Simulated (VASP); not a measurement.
# MnS: the band gap up a ladder of functionals, part 7 of 7

Wanted: bands and gap of MnS from one functional after another. The start cell is built, not measured: it takes the structure of a Materials Project entry for MnSe (space group 225 there), with some of its atoms replaced by other elements, volume scaled by an estimate. LASPH is on for some levels and off for others; the table marks which.

VASP 6.6.1, plane waves and PAW; the level of theory is named at each step.

Still holding for the runs below: The cell holds one magnetic atom, so no antiferromagnetic order fits into it. Experiment finds antiferromagnetic order in this phase (below 150 K, arxiv:1108.4537), so this ferromagnetic run describes another state. The k-mesh is coarse for exact exchange; levels may shift by about 0.1 eV on a finer one.

So far, least gap on mesh and path (eV): step 10 (bands, level HSE06) 0.512. The relaxed cell has a = 5.112 Å (conventional setting).

### 13. Bands with HSE03

This step: HSE03, spin-polarised from a ferromagnetic start (one magnetic atom a cell); plane waves and PAW (Mn_pv, S) (VASP 6.6.1).

HSE03, as typed here, screens exact exchange more strongly than HSE06 (HFSCREEN 0.3 against 0.2).

The input, INCAR:

```
SYSTEM = MnS
PREC = Accurate
ENCUT = 400
EDIFF = 1E-06
NELM = 100
ISMEAR = 0
SIGMA = 0.02
LREAL = .FALSE.
ALGO = Normal
LHFCALC = .TRUE.
AEXX = 0.25
GGA = PE
HFSCREEN = 0.3
LASPH = .TRUE.
NBANDS = 16
ISPIN = 2
MAGMOM = 4 0
LMAXMIX = 4
PRECFOCK = Fast
LORBIT = 11
LWAVE = .FALSE.
LCHARG = .FALSE.
KPAR = 4
```

The input, POSCAR:

```
MnS
1.0
    0.0000000000      2.5558353322      2.5558353322
    2.5558353322      0.0000000000      2.5558353322
    2.5558353322      2.5558353322      0.0000000000
Mn S
1 1
Direct
    0.0000000000      0.0000000000      0.0000000000
    0.5000000000      0.5000000000      0.5000000000
```

The input, KPOINTS:

```
Automatic mesh
0
Gamma
5 5 5
0 0 0
```

The input, KPOINTS_OPT:

```
Line mode
6
Line-mode
Reciprocal
  0.00000000   0.00000000   0.00000000 GAMMA
  0.50000000   0.00000000   0.50000000 X

  0.50000000   0.00000000   0.50000000 X
  0.50000000   0.25000000   0.75000000 W

  0.50000000   0.25000000   0.75000000 W
  0.37500000   0.37500000   0.75000000 K

  0.37500000   0.37500000   0.75000000 K
  0.00000000   0.00000000   0.00000000 GAMMA

  0.00000000   0.00000000   0.00000000 GAMMA
  0.50000000   0.50000000   0.50000000 L

  0.50000000   0.50000000   0.50000000 L
  0.62500000   0.25000000   0.62500000 U

  0.62500000   0.25000000   0.62500000 U
  0.50000000   0.25000000   0.75000000 W

  0.50000000   0.25000000   0.75000000 W
  0.50000000   0.50000000   0.50000000 L

  0.50000000   0.50000000   0.50000000 L
  0.37500000   0.37500000   0.75000000 K

  0.62500000   0.25000000   0.62500000 U
  0.50000000   0.00000000   0.50000000 X
```

PAW data sets: Mn_pv and S (PBE family, release 64).

The run is started by

```sh
$ mpirun -np 4 vasp_std
```

The program printed:

```text
[... set-up lines as in an earlier step ...]
 entering main loop
       N       E                     dE             d eps       ncg     rms          rms(c)
DAV:   1    -0.195871531162E+02   -0.19587E+02   -0.50549E-01   696   0.105E+01    0.445E+00
DAV:   2    -0.196897653011E+02   -0.10261E+00   -0.18674E-01   712   0.467E+00    0.305E+00
DAV:   3    -0.196898016244E+02   -0.36323E-04   -0.38029E-02   680   0.165E+00    0.175E+00
DAV:   4    -0.196911357836E+02   -0.13342E-02   -0.55272E-03   664   0.678E-01    0.105E+00
[...]
DAV:   9    -0.196918012504E+02   -0.35383E-05   -0.88628E-06   664   0.277E-02    0.676E-02
DAV:  10    -0.196918045556E+02   -0.33052E-05   -0.26366E-06   664   0.151E-02    0.384E-02
DAV:  11    -0.196918047658E+02   -0.21015E-06   -0.10277E-06   592   0.977E-03
   1 F= -.19691805E+02 E0= -.19691805E+02  d E =-.273351E-59  mag=     5.0015
 Start KPOINTS_OPT (optional k-point list driver)
k-point batch [1-10\60]
       N       E                     dE             ncg
DAV:   1    -0.923226746536E+03   -0.56645E+04      696
DAV:   2    -0.238426735403E+04   -0.14610E+04      720
DAV:   3    -0.244846416202E+04   -0.64197E+02      760
DAV:   4    -0.244963660743E+04   -0.11724E+01      848
DAV:   5    -0.244965701132E+04   -0.20404E-01      832
DAV:   6    -0.244965760514E+04   -0.59382E-03      800
DAV:   7    -0.244965762815E+04   -0.23012E-04      792
DAV:   8    -0.244965762914E+04   -0.98752E-06      696
[...]
k-point batch [51-60\60]
       N       E                     dE             ncg
DAV:   1    -0.913486028049E+03   -0.75029E+04      656
DAV:   2    -0.240207729579E+04   -0.14886E+04      704
DAV:   3    -0.246724820977E+04   -0.65171E+02      792
DAV:   4    -0.246843829481E+04   -0.11901E+01      832
DAV:   5    -0.246845781231E+04   -0.19518E-01      816
DAV:   6    -0.246845833039E+04   -0.51809E-03      816
DAV:   7    -0.246845834951E+04   -0.19117E-04      800
DAV:   8    -0.246845835027E+04   -0.75718E-06      664
```

Run time: 5.4 min. Hardware: 4 MPI ranks of Intel Xeon 6975P-C (Granite Rapids), shared host; peak memory 0.99 GiB.

From OUTCAR (step 13):

```text
 POSITION                                       TOTAL-FORCE (eV/Angst)
 -----------------------------------------------------------------------------------
      0.00000      0.00000      0.00000         0.000000      0.000000      0.000000
      2.55584      2.55584      2.55584        -0.000000     -0.000000     -0.000000
 -----------------------------------------------------------------------------------
    total drift:                               -0.000016     -0.000009      0.000005

  FREE ENERGIE OF THE ION-ELECTRON SYSTEM (eV)
  ---------------------------------------------------
  free  energy   TOTEN  =       -19.6918047658 eV

  energy  without entropy=      -19.6918047658  energy(sigma->0) =      -19.69180477

 magnetization (x)
# of ion       s       p       d       tot
------------------------------------------
    1        0.045   0.037   4.453   4.535
    2        0.026   0.102   0.000   0.128
--------------------------------------------------
tot          0.070   0.139   4.453   4.663

[... 2 parts as in an earlier step ...]

[... 1 further part left out ...]
[key lines of the parts left out:]
E-fermi :   7.0545
```

Spin up. Electronic bands along the path, in eV, zero at the valence-band top; v1 is the highest filled band, c1 the lowest empty one:

```csv
point,v4,v3,v2,v1,c1,c2
Γ,-5.13,-2.01,-2.01,-2.01,2.93,9.41
0.40 of the way,-5.04,-2.34,-2.34,-2.32,5.34,7.29
X,-4.48,-3.91,-3.91,-3.88,1.55,5.88
0.60 of the way,-4.27,-4.11,-3.89,-3.15,3.40,6.67
W,-4.12,-4.03,-4.03,-3.02,5.13,7.76
0.40 of the way,-4.39,-4.08,-3.72,-2.77,4.41,7.26
K,-4.56,-4.09,-3.59,-2.15,3.26,7.03
0.60 of the way,-4.84,-3.30,-2.36,-0.53,5.28,7.36
Γ,-5.13,-2.01,-2.01,-2.01,2.93,9.41
0.40 of the way,-4.97,-3.51,-1.24,-1.24,4.49,7.86
L,-4.63,-3.96,0.00,0.00,3.44,6.15
0.40 of the way,-4.62,-4.00,-1.37,-0.57,4.39,5.89
U,-4.56,-4.09,-3.59,-2.15,3.26,7.03
0.60 of the way,-4.39,-4.08,-3.72,-2.77,4.41,7.26
W,-4.12,-4.03,-4.03,-3.02,5.13,7.76
0.40 of the way,-4.61,-4.05,-2.64,-1.73,5.20,5.85
L,-4.63,-3.96,0.00,0.00,3.44,6.15
0.60 of the way,-4.61,-4.03,-2.37,-1.10,4.16,6.66
K,-4.56,-4.09,-3.59,-2.15,3.26,7.03
jump to U,-4.56,-4.09,-3.59,-2.15,3.26,7.03
0.60 of the way,-4.41,-4.35,-3.66,-3.44,1.97,6.06
X,-4.48,-3.91,-3.91,-3.88,1.55,5.88
```

Of the projections kept (Mn, S), the largest for each band there; the rest of the weight can lie on other orbitals:

```csv
point,v4,v3,v2,v1,c1,c2
Γ,Mn 1.00,S 0.95,S 0.95,S 0.95,S 0.55,Mn 1.00
X,Mn 1.00,S 0.87,S 0.87,Mn 0.94,Mn 0.90,Mn 1.00
W,Mn 0.95,Mn 0.81,Mn 0.81,Mn 0.78,Mn 0.60,Mn 0.84
K,Mn 1.00,Mn 0.91,Mn 0.87,Mn 0.52,Mn 0.82,Mn 0.52
Γ,Mn 1.00,S 0.95,S 0.95,S 0.95,S 0.55,Mn 1.00
L,Mn 1.00,Mn 0.93,S 0.55,S 0.55,Mn 0.52,Mn 1.00
```

The electronic bands as a text plot (rows in eV, shown from -8.0 to 5.5 only):

```
    5.2 |   +         +     ++++                 ++++++
    4.6 |            + +             +      +             +
    4.1 | ++              ++    +     ++   + +  +      + + +
    3.5 |    ++     +   ++         ++   +++   ++        +   ++
    2.9 |+                       ++                           +
    2.4 |          +
    1.8 |      ++++                                            ++
    1.2 |
    0.7 |
    0.1 |                   **           **             *
   -0.4 |                     **      ***  **          * **
   -1.0 |                 **         *       *       **    *
   -1.6 |                       *  **       * *     ***   * *
   -2.1 |****           **    *****          * *           * *
   -2.7 |    **        *    **  *  **           *  **         *
   -3.2 |      **  ****     ****     *        *  ***        *  *
   -3.8 |        ***********          ***************************
   -4.4 |        ***********             ************************
   -4.9 |**********      ****************   ****     ***  ****  *
   -5.5 | **********          ***  ***                        ***
   -6.0 |          *************     ***     ***** ****    *****
   -6.6 |   *    *********            ***************************
   -7.2 |    ****         ****                *     *       *
   -7.7 |                               *   **       **   **
         Γ       X    W  K        Γ      L     U  W     L   K|U X
```

The gap is 0.28 eV, between states of opposite spin. PBE gave none; this run took 28 times the core time, on fewer points of the path.

### 14. The ladder as a table

This step: ladder of functionals on one cell; plane waves and PAW (VASP 6.6.1).

Derived from the runs above.

A gap of 0 means none; cost is the wall time of each run, as given at its step, times its ranks, without the set-up around it; direct gaps are within one spin; LASPH differs between rows, which moves results and costs too. Results by level, by row:

```csv
level,gap (eV),least direct gap (eV),pressure (GPa),largest site moment (μB),cost (core minutes),LASPH
PBE,0,-,-0.62,4.145,0.773,off
LDA,0,-,-12.61,3.833,0.68,off
PBEsol,0,-,-8.79,3.929,0.68,off
r2SCAN,0,-,4.34,4.436,2.47,on
TB-mBJ,0,-,-,4.477,2,on
HSE06,0.512,3.662,-,4.538,21.9,on
LAK,0,-,7.75,4.446,2.53,on
TPSS,0,-,-2.33,4.191,2.47,on
HSE03,0.277,3.444,-,4.535,21.5,on
```

### 15. Results

| Quantity | Value |
| --- | --- |
| gap, PBE | none |
| gap, LDA | none |
| gap, PBEsol | none |
| gap, r2SCAN | none |
| gap, TB-mBJ | none |
| gap, HSE06 | 0.512 eV |
| gap, LAK | none |
| gap, TPSS | none |
| gap, HSE03 | 0.277 eV |

What this shows: For MnS the functional decides between no gap (PBE) and 0.512 eV (HSE06), while across these levels the cost spans a factor of 32. HSE06 gives 0.51 eV where PBE gives none, at about 28 times the core time, though on fewer points of the path. TB-mBJ lands -0.51 eV from HSE06 at 9.1 % of its cost. PBE, LDA, PBEsol, r2SCAN, TB-mBJ, LAK and TPSS give no gap, while the others do. All levels use one geometry and one mesh, kept coarse to afford the hybrids, so no gap here is fully converged. Costs come from a shared host, and the hybrids use PRECFOCK = Fast. Only ferromagnetic starts were used, while the crystal orders antiferromagnetically, so what depends on the order belongs to another state. These are single-particle gaps of a static lattice, without excitons or temperature. The cell holds one magnetic atom, so all runs start ferromagnetic whatever order the crystal takes, and the gap depends on that order. LASPH is on for some levels and off for others, so differences between them are not the functional's alone. Nothing here tests the cell against competing phases.

[Lines on the potential files, build, host, timing and source positions are cut from VASP's logs without a mark.]

[Logs are printed without paths, hosts, clocks, repeated set-up lines and the standing remarks that a program may print on its own settings, such as how far it seeks lower states.]

[Hosts, paths, dates, database ids (printed as entryN), source tags and the programs' standing remarks are cut or masked in the printed files.]

[A measured line is paired with the nearest computed mode of its activity, which favours agreement.]

[In band tables of VASP the shares of atoms and orbitals are scaled to a sum of 1 inside the atoms' spheres.]
